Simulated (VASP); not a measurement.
# SiNi: structure and properties in VASP

Aim: relax SiNi with r2SCAN, compute its properties on that cell and hold them against experiment. The steps: full relaxation (r2SCAN), second relaxation, density, ELF and potential (r2SCAN), band structure (r2SCAN), density of states (r2SCAN) and field gradients at the nuclei (r2SCAN). The start is a cell from a database of measured crystal structures.

Method: r2SCAN, spin-polarised from a ferromagnetic start; plane waves and PAW (Si, Ni), in VASP 6.6.1.

**Measured values to reproduce.**

For NiSi, orthorhombic Pnma (polycrystalline, solid-state reaction at 970 C), “Metallic Nickel Silicides: Experiments and Theory for NiSi and First Principles Calculations for Other Phases” (2016, arxiv:1602.05840) gives, by powder XRD, Rietveld refinement: lattice constant a (a, Pnma setting) 5.186 Å; lattice constant b (b, Pnma setting) 3.331 Å.

## (1) The starting structure

Before any relaxation, the start is as follows. The structure is orthorhombic, space group Pnma (No. 62). The conventional cell has a = 5.175 Å, b = 3.332 Å, c = 5.609 Å, α = 90.00°, β = 90.00°, γ = 90.00°. Si has 6 Ni at 2.28 to 2.40 Å nearest. Nearest to Ni lie 6 Si at 2.28 to 2.40 Å. Farther neighbours are not listed.

## (2) Full relaxation (r2SCAN)

Properties are meant for the cell that this level of theory prefers, so cell and atoms are relaxed first (ISIF = 3) until forces and stress are small; EDIFFG sets the threshold. r2SCAN adds the kinetic-energy density, costs more than a GGA and is run with LASPH.

INCAR reads:

```
SYSTEM = SiNi
PREC = Accurate
ENCUT = 400
EDIFF = 1E-06
NELM = 100
ISMEAR = 0
SIGMA = 0.05
LREAL = .FALSE.
ALGO = Normal
METAGGA = R2SCAN
LASPH = .TRUE.
NBANDS = 43
ISPIN = 2
MAGMOM = 0 0 0 0 1 1 1 1
LMAXMIX = 4
LORBIT = 11
LWAVE = .FALSE.
LCHARG = .FALSE.
KPAR = 4
IBRION = 2
NSW = 60
ISIF = 3
EDIFFG = -0.01
```

POSCAR reads:

```
SiNi
1.0
    5.1752000000      0.0000000000      0.0000000000
    0.0000000000      3.3321000000      0.0000000000
    0.0000000000      0.0000000000      5.6094000000
Si Ni
4 4
Direct
    0.3215200000      0.7500000000      0.0816600000
    0.1784800000      0.2500000000      0.5816600000
    0.8215200000      0.7500000000      0.4183400000
    0.6784800000      0.2500000000      0.9183400000
    0.0078500000      0.2500000000      0.1873100000
    0.4921500000      0.7500000000      0.6873100000
    0.5078500000      0.2500000000      0.3126900000
    0.9921500000      0.7500000000      0.8126900000
```

KPOINTS reads:

```
Automatic mesh
0
Gamma
5 7 4
0 0 0
```

PAW data sets: Si and Ni (PBE family, release 64).

Run with:

```bash
$ mpirun -np 4 vasp_std
```

The log of the run:

```text
[banner, memory and clock lines left out]
running    4 mpi-ranks, on    1 nodes
 distrk:  each k-point on    1 cores,    4 groups
 distr:  one band on    1 cores,    1 groups

 POSCAR found type information on POSCAR SiNi
 POSCAR found :  2 types and       8 ions
|                                                                             |
|               ----> ADVICE to this user running VASP <----                  |
|                                                                             |
|     You enforced a specific xc type in the INCAR file but a different       |
|     [... a line on the potential file left out ...]
|     I HOPE YOU KNOW WHAT YOU ARE DOING!                                     |
|                                                                             |

 LDA part: xc-table for (None), standard interpolation
 POSCAR, INCAR and KPOINTS ok, starting setup
 FFT: planning ... GRIDC
 FFT: planning ... GRID_SOFT
 FFT: planning ... GRID
 WAVECAR not read
 entering main loop
       N       E                     dE             d eps       ncg     rms          rms(c)
DAV:   1     0.298519681269E+03    0.29852E+03   -0.20668E+04  6192   0.131E+03
DAV:   2    -0.690846194192E+02   -0.36760E+03   -0.34567E+03  6195   0.309E+02
DAV:   3    -0.986450330756E+02   -0.29560E+02   -0.28366E+02  6995   0.104E+02
DAV:   4    -0.994607635586E+02   -0.81573E+00   -0.81070E+00  7403   0.165E+01
DAV:   5    -0.994846737957E+02   -0.23910E-01   -0.23901E-01  7727   0.263E+00    0.290E+01
DAV:   6    -0.101698362095E+03   -0.22137E+01   -0.98986E+01  7058   0.152E+02    0.368E+01
DAV:   7    -0.864972614269E+02    0.15201E+02   -0.31444E+01  7346   0.902E+01    0.721E+00
DAV:   8    -0.867240821620E+02   -0.22682E+00   -0.42585E+00  8823   0.191E+01    0.490E+00
DAV:   9    -0.866768043498E+02    0.47278E-01   -0.46001E-01  8086   0.746E+00    0.144E+00
DAV:  10    -0.866858109035E+02   -0.90066E-02   -0.32900E-02  8583   0.220E+00    0.597E-01
DAV:  11    -0.866871790023E+02   -0.13681E-02   -0.49232E-03  7815   0.493E-01    0.314E-01
DAV:  12    -0.866876333075E+02   -0.45431E-03   -0.14471E-03  7468   0.447E-01    0.167E-01
DAV:  13    -0.866877608011E+02   -0.12749E-03   -0.27817E-04  8025   0.185E-01    0.581E-02
DAV:  14    -0.866877755914E+02   -0.14790E-04   -0.41620E-05  7258   0.469E-02    0.171E-02
DAV:  15    -0.866877775675E+02   -0.19761E-05   -0.42874E-06  6258   0.153E-02    0.427E-03
DAV:  16    -0.866877781056E+02   -0.53810E-06   -0.80952E-07  3593   0.820E-03
   1 F= -.86687778E+02 E0= -.86687753E+02  d E =-.866878E+02  mag=    -0.0001
 curvature:   0.00 expect dE= 0.000E+00 dE for cont linesearch  0.000E+00
 trial: gam= 0.00000 g(F)=  0.451E-02 g(S)=  0.905E-01 ort = 0.000E+00 (trialstep = 0.100E+01)
 search vector abs. value=  0.950E-01
 bond charge predicted
       N       E                     dE             d eps       ncg     rms          rms(c)
DAV:   1    -0.881388795956E+02   -0.14511E+01   -0.12674E+01  7094   0.426E+01    0.113E+01
DAV:   2    -0.892736113107E+02   -0.11347E+01   -0.14930E+01  7099   0.636E+01    0.127E+01
DAV:   3    -0.866789109073E+02    0.25947E+01   -0.58339E+00  7081   0.406E+01    0.152E+00
DAV:   4    -0.867090025248E+02   -0.30092E-01   -0.34873E-01  7033   0.284E+00    0.135E+00
DAV:   5    -0.866901178192E+02    0.18885E-01   -0.31428E-02  7649   0.273E+00    0.303E-01
DAV:   6    -0.866900901512E+02    0.27668E-04   -0.41469E-03  7093   0.444E-01    0.142E-01
DAV:   7    -0.866900943692E+02   -0.42180E-05   -0.25975E-04  7776   0.942E-02    0.465E-02
DAV:   8    -0.866900879452E+02    0.64240E-05   -0.27343E-05  9263   0.455E-02    0.714E-03
DAV:   9    -0.866900872863E+02    0.65893E-06   -0.26165E-06  5471   0.996E-03
   2 F= -.86690087E+02 E0= -.86689827E+02  d E =-.230918E-02  mag=     0.0000
[... from here on, the cycles between the ionic steps are left out ...]
   3 F= -.86712757E+02 E0= -.86712682E+02  d E =-.249789E-01  mag=    -0.0000
   4 F= -.86715511E+02 E0= -.86715307E+02  d E =-.275381E-02  mag=    -0.0000
   5 F= -.86716098E+02 E0= -.86715727E+02  d E =-.334136E-02  mag=    -0.0000
   6 F= -.86716438E+02 E0= -.86715964E+02  d E =-.339364E-03  mag=     0.0000
   7 F= -.86716586E+02 E0= -.86715978E+02  d E =-.487334E-03  mag=    -0.0000
   8 F= -.86716703E+02 E0= -.86715985E+02  d E =-.117028E-03  mag=     0.0000
   9 F= -.86716721E+02 E0= -.86715955E+02  d E =-.135570E-03  mag=    -0.0000
  10 F= -.86716752E+02 E0= -.86715868E+02  d E =-.304811E-04  mag=     0.0000
  11 F= -.86716755E+02 E0= -.86715903E+02  d E =-.338178E-04  mag=     0.0000
 curvature:   0.64 expect dE= 0.615E-04 dE for cont linesearch  0.441E-06
 trial: gam= 1.25995 g(F)=  0.227E-04 g(S)=  0.735E-04 ort = 0.101E-04 (trialstep = 0.549E+00)
 search vector abs. value=  0.359E-03
 bond charge predicted
       N       E                     dE             d eps       ncg     rms          rms(c)
DAV:   1    -0.867168921469E+02   -0.13669E-03   -0.30564E-03  6440   0.320E-01    0.739E-02
DAV:   2    -0.867168717713E+02    0.20376E-04   -0.34315E-04  7578   0.273E-01    0.625E-02
DAV:   3    -0.867168241377E+02    0.47634E-04   -0.14395E-04  7132   0.193E-01    0.317E-02
DAV:   4    -0.867168117427E+02    0.12395E-04   -0.25107E-05  9214   0.554E-02    0.647E-03
DAV:   5    -0.867168120731E+02   -0.33035E-06   -0.62777E-06  5993   0.249E-02
  12 F= -.86716812E+02 E0= -.86715881E+02  d E =-.569782E-04  mag=     0.0000
 trial-energy change:   -0.000057  1 .order   -0.000052   -0.000060   -0.000043
 step:   1.9927(harm=  1.9927)  dis= 0.00250  next Energy=   -86.716864 (dE=-0.109E-03)
 reached required accuracy - stopping structural energy minimisation
```

Wall time 12 min (4 MPI ranks of Intel Xeon Platinum 8559C (Emerald Rapids), shared host); peak memory 1.2 GiB; 49 min of CPU time.

Lines that name or quote the potential files are left out of all logs, and their timing lines are given in words.

OUTCAR, selected parts (step 2):

```text
ion  position               nearest neighbor table
   1  0.322  0.750  0.082-   8 2.28   7 2.32   7 2.32   6 2.38   5 2.40   5 2.40   4 2.65   4 2.65

  LATTYP: Found a simple orthorhombic cell.
 ALAT       =     3.3321000000
 B/A-ratio  =     1.5531346598
 C/A-ratio  =     1.6834428739

 Subroutine GETGRP returns: Found  8 space group operations
 (whereof  2 operations were pure point group operations)

The static configuration has the point symmetry S_2 .
 The point group associated with its full space group is D_2h.

 Found     36 irreducible k-points:

   k-points           NKPTS =     36   k-points in BZ     NKDIM =     36   number of bands    NBANDS=     43

   dimension x,y,z NGX =    36 NGY =   24 NGZ =   40
   dimension x,y,z NGXF=    72 NGYF=   48 NGZF=   80

   ENCUT  =  400.0 eV  29.40 Ry    5.42 a.u.   8.44  5.43  9.15*2*pi/ulx,y,z

   NELECT =      56.0000    total number of electrons

 k-points in reciprocal lattice and weights: Automatic mesh
   0.00000000  0.00000000  0.00000000       0.007
   0.20000000  0.00000000  0.00000000       0.014
   0.40000000  0.00000000  0.00000000       0.014
   0.00000000  0.14285714  0.00000000       0.014
   0.20000000  0.14285714  0.00000000       0.029
   0.40000000  0.14285714  0.00000000       0.029
   0.00000000  0.28571429  0.00000000       0.014
   0.20000000  0.28571429  0.00000000       0.029
   0.40000000  0.28571429  0.00000000       0.029
[...]
0.20000000  0.42857143  0.50000000       0.029
   0.40000000  0.42857143  0.50000000       0.029

 average (electrostatic) potential at core
       1 -82.1038       2 -82.1038       3 -82.1038       4 -82.1038       5 -86.7038
       6 -86.7038       7 -86.7038       8 -86.7038

 E-fermi :  10.5801

 spin component 1
 k-point     1 :       0.0000    0.0000    0.0000
  band No.  band energies     occupation
    ...
     24       8.5385      1.00000
     25       8.5531      1.00000
     26       9.3712      1.00000
     27       9.3737      1.00000
     28       9.5889      1.00000
     29      11.2991      0.00000
     30      12.0886      0.00000
     31      14.1441      0.00000
     32      14.7396      0.00000
     33      15.0704      0.00000
    ...

 k-point     2 :       0.2000    0.0000    0.0000
  band No.  band energies     occupation
    ...
     24       8.4962      1.00000
     25       8.5427      1.00000
     26       9.0680      1.00000
     27       9.8283      1.00000
     28       9.9460      1.00000
     29      12.4256      0.00000
     30      12.5494      0.00000
     31      13.6789      0.00000
     32      14.9933      0.00000
     33      15.0455      0.00000
    ...

 k-point     3 :       0.4000    0.0000    0.0000
  band No.  band energies     occupation
    ...
     22       8.0692      1.00000
     23       8.4478      1.00000
     24       8.5106      1.00000
     25       8.5285      1.00000
     26       8.7173      1.00000
     27      10.8965      0.00000
     28      11.0864      0.00000
     29      12.4396      0.00000
     30      12.6319      0.00000
     31      14.5695      0.00000
    ...

 k-point     4 :       0.0000    0.1429    0.0000
  band No.  band energies     occupation
    ...
     24       8.5044      1.00000
     25       8.8583      1.00000
     26       9.0596      1.00000
     27       9.4212      1.00000
     28       9.6689      1.00000
     29      11.2699      0.00000
     30      12.2814      0.00000
     31      12.3713      0.00000
     32      13.1941      0.00000
     33      14.7298      0.00000
    ...

 k-point     5 :       0.2000    0.1429    0.0000
  band No.  band energies     occupation
    ...
     24       8.5382      1.00000
     25       8.9740      1.00000
     26       9.0594      1.00000
     27       9.2602      1.00000
     28       9.8921      1.00000
     29      11.7894      0.00000
     30      12.6544      0.00000
     31      12.7843      0.00000
     32      13.4535      0.00000
     33      14.1715      0.00000
    ...

 k-point     6 :       0.4000    0.1429    0.0000
  band No.  band energies     occupation
    ...
     23       8.4345      1.00000
     24       8.5732      1.00000
     25       8.7590      1.00000
     26       8.8307      1.00000
     27      10.0379      1.00000
     28      10.9415      0.00000
     29      11.0815      0.00000
     30      12.8683      0.00000
     31      13.9380      0.00000
     32      14.0634      0.00000
    ...

  Total       -0.0034190      0.0433150     -0.0384308      0.0000000      0.0000000      0.0000000
  in kB       -0.0576195      0.7299857     -0.6476731      0.0000000      0.0000000      0.0000000
  external PRESSURE =       0.0082310 kB  Pullay stress =       0.0000000 kB

  energy-cutoff  :      400.00
  volume of cell :       95.07
      direct lattice vectors                 reciprocal lattice vectors
     5.096621537  0.000000000  0.000000000     0.196208408  0.000000000  0.000000000
    -0.000000000  3.340398819  0.000000000    -0.000000000  0.299365451  0.000000000
     0.000000000  0.000000000  5.584103976     0.000000000  0.000000000  0.179079760

 POSITION                                       TOTAL-FORCE (eV/Angst)
 -----------------------------------------------------------------------------------
      1.63638      2.50530      0.46368         0.006199      0.000000      0.000718
      0.91193      0.83510      3.25573        -0.006199     -0.000000      0.000718
      4.18469      2.50530      2.32837         0.006199      0.000000     -0.000718
      3.46024      0.83510      5.12042        -0.006199     -0.000000     -0.000718
      0.03922      0.83510      1.05687         0.001186      0.000000      0.001327
      2.50909      2.50530      3.84893        -0.001186     -0.000000      0.001327
      2.58753      0.83510      1.73518         0.001186      0.000000     -0.001327
      5.05740      2.50530      4.52723        -0.001186     -0.000000     -0.001327
 -----------------------------------------------------------------------------------
    total drift:                                0.000000     -0.000000     -0.000000

  FREE ENERGIE OF THE ION-ELECTRON SYSTEM (eV)
  ---------------------------------------------------
  free  energy   TOTEN  =       -86.7168120731 eV

  energy  without entropy=      -86.7149498412  energy(sigma->0) =      -86.71588096

 reached required accuracy - stopping structural energy minimisation

 total charge
# of ion       s       p       d       tot
------------------------------------------
    1        0.753   0.879   0.000   1.633
    2        0.753   0.879   0.000   1.633
    3        0.753   0.879   0.000   1.633
    4        0.753   0.879   0.000   1.633
    5        0.524   0.695   8.464   9.683
    6        0.524   0.695   8.464   9.683
    7        0.524   0.695   8.464   9.683
    8        0.524   0.695   8.464   9.683
--------------------------------------------------
tot          5.110   6.296  33.855  45.261

 magnetization (x)
# of ion       s       p       d       tot
------------------------------------------
    1        0.000   0.000   0.000   0.000
    2        0.000   0.000   0.000   0.000
    3        0.000   0.000   0.000   0.000
    4        0.000   0.000   0.000   0.000
    5       -0.000  -0.000   0.000   0.000
    6       -0.000  -0.000   0.000   0.000
    7       -0.000  -0.000   0.000   0.000
    8       -0.000  -0.000   0.000   0.000
--------------------------------------------------
tot         -0.000   0.000   0.000   0.000

[... 1 further part left out ...]
```

CONTCAR:

```
SiNi
   1.00000000000000
     5.0966215372105843    0.0000000000000000    0.0000000000000000
    -0.0000000000000000    3.3403988185700424    0.0000000000000000
     0.0000000000000000    0.0000000000000000    5.5841039755320816
  Si              Ni
     4     4
Direct
     0.3210713734857236    0.7500000000000000    0.0830357569179180
     0.1789286265142762    0.2500000000000000    0.5830357569179180
     0.8210713734857239    0.7500000000000000    0.4169642430820820
     0.6789286265142761    0.2500000000000000    0.9169642430820820
     0.0076960102843651    0.2500000000000000    0.1892647075010014
     0.4923039897156349    0.7500000000000000    0.6892647075010014
     0.5076960102843651    0.2500000000000000    0.3107352924989984
     0.9923039897156349    0.7500000000000000    0.8107352924989986
```

The moments of the start collapse, so the state is non-magnetic; other starts or orders were not tried. The k-mesh is coarse for a metal. The PAW data sets were made with PBE, which is usual practice but a small mismatch for other functionals. The run keeps the 8 symmetry operations of its start, so it cannot find a distortion of lower symmetry.

Relaxation path:

```tsv
step	energy less that of the first step (eV)	largest force (eV/Å)	pressure (GPa)	volume (Å³)
1	0.0000	0.1527	-3.52	96.73
2	-0.0023	0.0661	4.22	93.06
3	-0.0250	0.0701	0.29	94.82
4	-0.0277	0.0384	0.13	94.94
5	-0.0283	0.0303	0.00	95.03
6	-0.0287	0.0224	-0.01	95.05
7	-0.0288	0.0151	-0.02	95.07
8	-0.0289	0.0102	-0.02	95.04
9	-0.0289	0.0128	0.06	95.03
10	-0.0290	0.0094	-0.14	95.10
11	-0.0290	0.0102	-0.09	95.08
12	-0.0290	0.0062	0.00	95.07
```

```tsv
conventional cell, symmetrised	before	after	change
a (Å)	5.175	5.097	-1.5 %
b (Å)	3.332	3.340	+0.2 %
c (Å)	5.609	5.584	-0.5 %
volume (Å³/atom)	12.09	11.88	-1.7 %
```

The atoms that moved most (Å, as changes of fractional coordinates times the final cell):

```tsv
atom	dx	dy	dz	length
Ni6	0.001	0.000	0.011	0.011
Ni7	-0.001	0.000	-0.011	0.011
Ni8	0.001	0.000	-0.011	0.011
Ni5	-0.001	0.000	0.011	0.011
Si4	0.002	0.000	-0.008	0.008
Si2	0.002	0.000	0.008	0.008
Si3	-0.002	0.000	-0.008	0.008
Si1	-0.002	0.000	0.008	0.008
```

Final coordinates:

```
Si Ni
1.0
     5.09662    0.00000    0.00000
     0.00000    3.34040    0.00000
     0.00000    0.00000    5.58410
Si Ni
4 4
Direct
  0.32107 0.75000 0.08304
  0.17893 0.25000 0.58304
  0.82107 0.75000 0.41696
  0.67893 0.25000 0.91696
  0.00770 0.25000 0.18926
  0.49230 0.75000 0.68926
  0.50770 0.25000 0.31074
  0.99230 0.75000 0.81074
```

This step gave:

- electrons: 56
- bands: 43
- irreducible k-points: 36
- symmetry operations: 8
- free energy (TOTEN): -86.7168 eV
- energy at zero smearing: -86.7159 eV
- Fermi energy: 10.58 eV
- pressure: 8.23e-4 GPa
- metallic: yes
- SCF cycles over all ionic steps: 90

The spin moment in the PAW sphere vanishes on all atoms.

It ends with a largest force of 0.006 eV/Å and a pressure of 0.00 GPa. The volume lies -1.7 % from that of the database's start, which holds the thermal and zero-point expansion of its experiment.

[end of part 1 of 5]

[Lines on the potential files, build, host, timing and source positions are cut from VASP's logs without a mark.]

[Logs are printed without paths, hosts, clocks, repeated set-up lines and the standing remarks that a program may print on its own settings, such as how far it seeks lower states.]

[Hosts, paths, dates, database ids (printed as entryN), source tags and the programs' standing remarks are cut or masked in the printed files.]

[A measured line is paired with the nearest computed mode of its activity, which favours agreement.]

[In band tables of VASP the shares of atoms and orbitals are scaled to a sum of 1 inside the atoms' spheres.]
